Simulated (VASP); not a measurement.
# HfMo2 (Fd-3m) in VASP: a series of runs, part 2 of 2

VASP 6.6.1.

## Step 3: Single point, PBEsol (16.47 Å³/atom)

This run uses another cell than the first one, of 16.47 Å³/atom.

Input file INCAR:

```
PREC     = Accurate       # precision mode
ENCUT    = 520            # plane-wave cutoff, eV
EDIFF    = 1E-7           # SCF threshold, eV
ISMEAR   = 0              # smearing method
SIGMA    = 0.1            # smearing width, eV
LREAL    = False          # projectors in reciprocal space
LASPH    = True           # aspherical terms in the spheres
NELM     = 100            # most SCF steps
ALGO     = Fast           # electronic algorithm
ISIF     = 2              # what is computed and relaxed
LWAVE    = False          # write WAVECAR
LCHARG   = False          # write CHGCAR
GGA      = PS             # functional
NBANDS   = 47             # bands
```

Input file KPOINTS:

```
regular mesh
0
Gamma
  8 8 8
```

Input file POSCAR:

```
HfMo2
1.0
    0.0000000000      3.6693765529      3.6693765529
    3.6693765529      0.0000000000      3.6693765529
    3.6693765529      3.6693765529      0.0000000000
Hf Mo
2 4
Direct
    0.5000000000      0.5000000000      0.5000000000
    0.7500000000      0.7500000000      0.7500000000
    0.1250000000      0.1250000000      0.1250000000
    0.6250000000      0.1250000000      0.1250000000
    0.1250000000      0.1250000000      0.6250000000
    0.1250000000      0.6250000000      0.1250000000
```

Potentials or basis: VASP PAW PBE potentials, release 64 (Hf_pv, Mo_sv).

Command:

```console
> cat potpaw_PBE.64/Hf_pv/POTCAR potpaw_PBE.64/Mo_sv/POTCAR > POTCAR
> mpirun -np 1 vasp_std > vasp.out
```

OUTCAR:

```text
PREC = Accurate
   ENCUT = 520
   EDIFF = 1E-7
   ISMEAR = 0
   LREAL = False
   LASPH = True
   NELM = 100
   ISIF = 2
   GGA = PS

 ion  position               nearest neighbor table
   1  0.500  0.500  0.500-   3 3.04   3 3.04   3 3.04   4 3.04   5 3.04   6 3.04   6 3.04   4 3.04
                             6 3.04   5 3.04   4 3.04   5 3.04   2 3.18   2 3.18   2 3.18   2 3.18
   2  0.750  0.750  0.750-   4 3.04   5 3.04   6 3.04   3 3.04   3 3.04   3 3.04   4 3.04   4 3.04
                             5 3.04   6 3.04   5 3.04   6 3.04   1 3.18   1 3.18   1 3.18   1 3.18
   3  0.125  0.125  0.125-   4 2.59   5 2.59   6 2.59   5 2.59   6 2.59   4 2.59   1 3.04   2 3.04
                             1 3.04   2 3.04   1 3.04   2 3.04
[... 1416 lines left out ...]
  Total        9.1785259      9.1785259      9.1785259      0.0000000      0.0000000      0.0000000
  in kB      148.8252697    148.8252697    148.8252697      0.0000000      0.0000000      0.0000000
  external PRESSURE =     148.8252697 kB  Pullay stress =       0.0000000 kB

 VOLUME and BASIS-vectors are now :
 -----------------------------------------------------------------------------
  energy-cutoff  :      520.00
  volume of cell :       98.81
      direct lattice vectors                 reciprocal lattice vectors
     0.000000000  3.669376553  3.669376553    -0.136262930  0.136262930  0.136262930
     3.669376553  0.000000000  3.669376553     0.136262930 -0.136262930  0.136262930
     3.669376553  3.669376553  0.000000000     0.136262930  0.136262930 -0.136262930

 POSITION                                       TOTAL-FORCE (eV/Angst)
 -----------------------------------------------------------------------------------
      3.66938      3.66938      3.66938        -0.000000     -0.000000     -0.000000
      5.50406      5.50406      5.50406         0.000000      0.000000      0.000000
      0.91734      0.91734      0.91734         0.000000     -0.000000     -0.000000
      0.91734      2.75203      2.75203         0.000000     -0.000000     -0.000000
      2.75203      2.75203      0.91734         0.000000     -0.000000     -0.000000
      2.75203      0.91734      2.75203         0.000000     -0.000000     -0.000000
 -----------------------------------------------------------------------------------
    total drift:                                0.000000     -0.000000      0.000000

  FREE ENERGIE OF THE ION-ELECTRON SYSTEM (eV)
  ---------------------------------------------------
  free  energy   TOTEN  =       -68.8374141977 eV

  energy  without entropy=      -68.8313004953  energy(sigma->0) =      -68.83435735
```

OSZICAR:

```text
N       E                     dE             d eps       ncg     rms          rms(c)
DAV:   1     0.802197473560E+03    0.80220E+03   -0.46440E+04  2734   0.168E+03
DAV:   2    -0.372907714922E+02   -0.83949E+03   -0.81584E+03  2929   0.510E+02
DAV:   3    -0.713171973298E+02   -0.34026E+02   -0.32431E+02  3572   0.863E+01
[... 13 lines left out ...]
RMM:  17    -0.688374150234E+02    0.29362E-06   -0.28664E-07  2363   0.155E-03    0.378E-02
RMM:  18    -0.688374146252E+02    0.39821E-06   -0.27289E-07  2381   0.135E-03    0.233E-02
RMM:  19    -0.688374143194E+02    0.30580E-06   -0.20181E-07  2100   0.103E-03    0.714E-03
RMM:  20    -0.688374142049E+02    0.11449E-06   -0.60195E-08  1762   0.739E-04    0.905E-04
RMM:  21    -0.688374141977E+02    0.72087E-08   -0.25820E-08  1286   0.439E-04
   1 F= -.68837414E+02 E0= -.68834357E+02  d E =-.611370E-02
```

It took 5.5 min on 1 thread of Oxide Virtual Turin-like, shared host; peak memory 0.26 GiB.

Results:

| Item | Value |
| --- | --- |
| Free energy | -68.8374 eV |
| Pressure | 14.9 GPa |
| Band gap on the k mesh | zero (bands 38 and 39 overlap by 1.55 eV) |

Caveat: the cell stands under pressure; the PAW data sets were made with another functional, which shifts forces and pressure a little; spin-orbit coupling is left out, which moves the levels of the heavy elements.

## Step 4: Single point, PBEsol (16.99 Å³/atom)

This run uses another cell than the first one, of 16.99 Å³/atom.

Input file INCAR:

```
  ALGO = Fast
  EDIFF = 1E-6
  ENCUT = 520
  GGA = PS
  ISIF = 2
  ISMEAR = 0
  LASPH = True
  LCHARG = False
  LREAL = False
  LWAVE = False
  NBANDS = 47
  NELM = 80
  PREC = Accurate
  SIGMA = 0.1
```

Input file KPOINTS:

```
k-points
0
Gamma
  8 8 8
```

POSCAR, as its differences from that of step 3:

```diff
@@ -2,5 +2,5 @@
 1.0
-    0.0000000000      3.6693765529      3.6693765529
-    3.6693765529      0.0000000000      3.6693765529
-    3.6693765529      3.6693765529      0.0000000000
+    0.0000000000      3.7080044078      3.7080044078
+    3.7080044078      0.0000000000      3.7080044078
+    3.7080044078      3.7080044078      0.0000000000
 Hf Mo
```

Potentials or basis: VASP PAW PBE potentials, release 64 (Hf_pv, Mo_sv).

Command:

```console
> cat potpaw_PBE.64/Hf_pv/POTCAR potpaw_PBE.64/Mo_sv/POTCAR > POTCAR
> mpirun -np 1 vasp_std > vasp.out
```

OUTCAR:

```text
EDIFF = 1E-6
   ENCUT = 520
   GGA = PS
   ISIF = 2
   ISMEAR = 0
   LASPH = True
   LREAL = False
   NELM = 80
   PREC = Accurate

 ion  position               nearest neighbor table
   1  0.500  0.500  0.500-   3 3.07   3 3.07   3 3.07   4 3.07   5 3.07   6 3.07   6 3.07   4 3.07
                             6 3.07   5 3.07   4 3.07   5 3.07   2 3.21   2 3.21   2 3.21   2 3.21
   2  0.750  0.750  0.750-   4 3.07   5 3.07   6 3.07   3 3.07   3 3.07   3 3.07   4 3.07   4 3.07
                             5 3.07   6 3.07   5 3.07   6 3.07   1 3.21   1 3.21   1 3.21   1 3.21
   3  0.125  0.125  0.125-   4 2.62   5 2.62   6 2.62   5 2.62   6 2.62   4 2.62   1 3.07   2 3.07
                             1 3.07   2 3.07   1 3.07   2 3.07
   4  0.625  0.125  0.125-   3 2.62   5 2.62   6 2.62   3 2.62   5 2.62   6 2.62   1 3.07   2 3.07
                             2 3.07   1 3.07   2 3.07   1 3.07
   5  0.125  0.125  0.625-   3 2.62   3 2.62   4 2.62   6 2.62   6 2.62   4 2.62   1 3.07   2 3.07
                             1 3.07   2 3.07   1 3.07   2 3.07
   6  0.125  0.625  0.125-   3 2.62   5 2.62   3 2.62   4 2.62   5 2.62   4 2.62   1 3.07   2 3.07
                             1 3.07   2 3.07   1 3.07   2 3.07

  LATTYP: Found a face centered cubic cell.
 ALAT       =     7.4160088156

[... 190 lines left out ...]

 E-fermi :   9.4651     XC(G=0): -12.9061

 val. band max:        9.4333267440   @ k =   0.3750   0.3750   0.0000
 cond. band min:       9.5050806518   @ k =   0.1250   0.0000   0.0000
 fundamental gap:      0.0717539079
 Fermi energy:         9.4651348725

 k-point     1 :       0.0000    0.0000    0.0000
  band No.  band energies     occupation
      1     -51.2097      2.00000
      2     -50.8486      2.00000
      3     -50.8486      2.00000
      4     -50.8486      2.00000
      5     -26.6558      2.00000
      6     -25.6799      2.00000
[... 1189 lines left out ...]
     46      12.2193      0.00000
     47      12.3048      0.00000

 [... further k-points ...]
[... 5 lines left out ...]
  --------------------------------------------------------------------------------------
  -------------------------------------------------------------------------------------
  Total        4.3376093      4.3376093      4.3376093     -0.0000000      0.0000000      0.0000000
  in kB       68.1569722     68.1569722     68.1569722     -0.0000000      0.0000000      0.0000000
  external PRESSURE =      68.1569722 kB  Pullay stress =       0.0000000 kB

 VOLUME and BASIS-vectors are now :
 -----------------------------------------------------------------------------
  energy-cutoff  :      520.00
  volume of cell :      101.96
      direct lattice vectors                 reciprocal lattice vectors
     0.000000000  3.708004408  3.708004408    -0.134843421  0.134843421  0.134843421
     3.708004408  0.000000000  3.708004408     0.134843421 -0.134843421  0.134843421
     3.708004408  3.708004408  0.000000000     0.134843421  0.134843421 -0.134843421

 POSITION                                       TOTAL-FORCE (eV/Angst)
 -----------------------------------------------------------------------------------
      3.70800      3.70800      3.70800        -0.000000     -0.000000     -0.000000
      5.56201      5.56201      5.56201         0.000000      0.000000      0.000000
      0.92700      0.92700      0.92700        -0.000000      0.000000     -0.000000
      0.92700      2.78100      2.78100        -0.000000      0.000000     -0.000000
      2.78100      2.78100      0.92700        -0.000000      0.000000     -0.000000
      2.78100      0.92700      2.78100        -0.000000      0.000000     -0.000000
 -----------------------------------------------------------------------------------
    total drift:                                0.000000     -0.000000      0.000000

  FREE ENERGIE OF THE ION-ELECTRON SYSTEM (eV)
  ---------------------------------------------------
  free  energy   TOTEN  =       -69.0506134910 eV

  energy  without entropy=      -69.0438505508  energy(sigma->0) =      -69.04723202
```

OSZICAR:

```text
N       E                     dE             d eps       ncg     rms          rms(c)
DAV:   1     0.798448968544E+03    0.79845E+03   -0.46545E+04  2734   0.167E+03
DAV:   2    -0.377473079553E+02   -0.83620E+03   -0.81398E+03  2929   0.509E+02
DAV:   3    -0.716975558318E+02   -0.33950E+02   -0.32310E+02  3620   0.856E+01
DAV:   4    -0.724359183518E+02   -0.73836E+00   -0.73192E+00  3270   0.102E+01
DAV:   5    -0.724496159645E+02   -0.13698E-01   -0.13690E-01  3371   0.140E+00    0.875E+01
RMM:   6    -0.697198773509E+02    0.27297E+01   -0.43023E+00  2730   0.111E+01    0.491E+01
RMM:   7    -0.690873875679E+02    0.63249E+00   -0.40896E+00  2862   0.904E+00    0.132E+01
RMM:   8    -0.690816926681E+02    0.56949E-02   -0.47460E-01  3159   0.274E+00    0.429E+00
RMM:   9    -0.690501185082E+02    0.31574E-01   -0.11345E-01  3036   0.179E+00    0.584E-01
RMM:  10    -0.690503797911E+02   -0.26128E-03   -0.16542E-02  3433   0.480E-01    0.345E-01
RMM:  11    -0.690505586475E+02   -0.17886E-03   -0.35031E-03  3544   0.231E-01    0.149E-01
RMM:  12    -0.690506085915E+02   -0.49944E-04   -0.10454E-03  3261   0.156E-01    0.959E-02
RMM:  13    -0.690506042425E+02    0.43490E-05   -0.32608E-04  3542   0.692E-02    0.428E-02
RMM:  14    -0.690506126735E+02   -0.84309E-05   -0.81580E-05  3613   0.261E-02    0.815E-02
RMM:  15    -0.690506134910E+02   -0.81750E-06   -0.75630E-06  2645   0.837E-03
   1 F= -.69050613E+02 E0= -.69047232E+02  d E =-.676294E-02
```

stdout:

```text
POSCAR found type information on POSCAR HfMo
 POSCAR found :  2 types and       6 ions
 scaLAPACK will be used
 -----------------------------------------------------------------------------
|                                                                             |
|                                                                             |
|     You enforced a specific xc type in the INCAR file but a different       |
|     I HOPE YOU KNOW WHAT YOU ARE DOING!                                     |
|                                                                             |
 -----------------------------------------------------------------------------

 LDA part: xc-table for (Slater+PW92), standard interpolation
 POSCAR, INCAR and KPOINTS ok, starting setup
 FFT: planning ... GRIDC
 FFT: planning ... GRID_SOFT
 FFT: planning ... GRID
 WAVECAR not read
 entering main loop
```

Run time: 4.3 min. Hardware: 1 thread of Oxide Virtual Turin-like, shared host; peak memory 0.27 GiB.

What came out:

| Property | Result |
| --- | --- |
| Free energy | -69.0506 eV |
| Pressure | 6.8 GPa |
| Band gap on the k mesh | zero (bands 38 and 39 overlap by 1.52 eV) |

Levels at points of the mesh, in eV from the Fermi level:
```csv
k point,band 34,band 35,band 36,band 37,band 38,band 39,band 40,band 41,band 42,band 43
"(0.00, 0.00, 0.00)",-0.47,0.44,0.44,0.44,0.90,0.90,0.90,1.47,1.47,1.90
"(0.50, 0.00, 0.00)",-1.39,-1.39,-1.15,-1.15,-0.82,1.55,1.55,1.59,1.59,1.65
"(0.50, 0.50, 0.00)",-1.37,-1.23,-1.23,-1.18,-1.18,-0.59,-0.59,1.48,1.48,1.79
```

Caveat: the cell stands under pressure; the PAW data sets were made with another functional, which shifts forces and pressure a little; spin-orbit coupling is left out, which moves the levels of the heavy elements.

## Step 5: Single point, PBEsol

This run uses another cell than the first one, of 17.52 Å³/atom.

Input file INCAR:

```
SYSTEM = HfMo2
ALGO = Fast
EDIFF = 1E-7
ENCUT = 520
GGA = PS
ISIF = 2
ISMEAR = 0
LASPH = .True.
LCHARG = .False.
LREAL = .False.
LWAVE = .False.
NBANDS = 47
NELM = 80
PREC = Accurate
SIGMA = 0.1
```

Input file KPOINTS:

```
k-points
0
Gamma
  8 8 8
  0 0 0
```

POSCAR, as its differences from that of step 4:

```diff
@@ -2,5 +2,5 @@
 1.0
-    0.0000000000      3.7080044078      3.7080044078
-    3.7080044078      0.0000000000      3.7080044078
-    3.7080044078      3.7080044078      0.0000000000
+    0.0000000000      3.7458438010      3.7458438010
+    3.7458438010      0.0000000000      3.7458438010
+    3.7458438010      3.7458438010      0.0000000000
 Hf Mo
```

Command:

```console
> cat potpaw_PBE.64/Hf_pv/POTCAR potpaw_PBE.64/Mo_sv/POTCAR > POTCAR
> mpirun -np 1 vasp_std > vasp.out
```

It took 5.4 min on 1 thread of Oxide Virtual Turin-like, shared host; peak memory 0.27 GiB.

It converged, with:

* Free energy: -69.1172 eV
* Pressure: 0.0 GPa
* Band gap on the k mesh: zero (bands 38 and 39 overlap by 1.48 eV)

Levels at points of the mesh, in eV from the Fermi level:
| k point | band 35 | band 36 | band 37 | band 38 | band 39 | band 40 | band 41 | band 42 |
| --- | --- | --- | --- | --- | --- | --- | --- | --- |
| (0.00, 0.00, 0.00) | 0.42 | 0.42 | 0.42 | 0.91 | 0.91 | 0.91 | 1.45 | 1.45 |
| (0.50, 0.00, 0.00) | -1.32 | -1.10 | -1.10 | -0.82 | 1.53 | 1.53 | 1.59 | 1.59 |
| (0.50, 0.50, 0.00) | -1.21 | -1.21 | -1.19 | -1.19 | -0.55 | -0.55 | 1.47 | 1.47 |

Caveat: the PAW data sets were made with another functional, which shifts forces and pressure a little; spin-orbit coupling is left out, which moves the levels of the heavy elements.

## Step 6: Overview

| cell | k mesh | further INCAR settings | gap on the mesh (eV) | pressure (GPa) |
| --- | --- | --- | --- | --- |
| a = 5.342 Å, angles 60.0°, 6 atoms | 4 × 4 × 4 | ALGO = Fast; EDIFF = 1e-06; NBANDS = 47 | none | -4.9 |
| a = 5.189 Å, angles 60.0°, 6 atoms | 8 × 8 × 8 | ALGO = Fast; EDIFF = 1e-07; NBANDS = 47 | none | 14.9 |
| a = 5.244 Å, angles 60.0°, 6 atoms | 8 × 8 × 8 | ALGO = Fast; EDIFF = 1e-06; NBANDS = 47 | none | 6.8 |
| a = 5.297 Å, angles 60.0°, 6 atoms | 8 × 8 × 8 | ALGO = Fast; EDIFF = 1e-07; NBANDS = 47 | none | 0.0 |

Alike in all rows: task single point; level PBEsol; potentials or basis VASP PAW PBE potentials, release 64 (Hf_pv, Mo_sv); no spin polarisation; cutoff (eV) 520; smearing gaussian 0.1 eV.

Caveats: some runs use coarse meshes; the PAW data sets were made with another functional, which shifts forces and pressure a little; spin-orbit coupling is left out, which moves the levels of the heavy elements; the cell stands under pressure (at least some runs).

Absolute energies hang on the potentials; compare differences alone.

The gap in the log of VASP goes by the Fermi energy; the results here count the filled bands.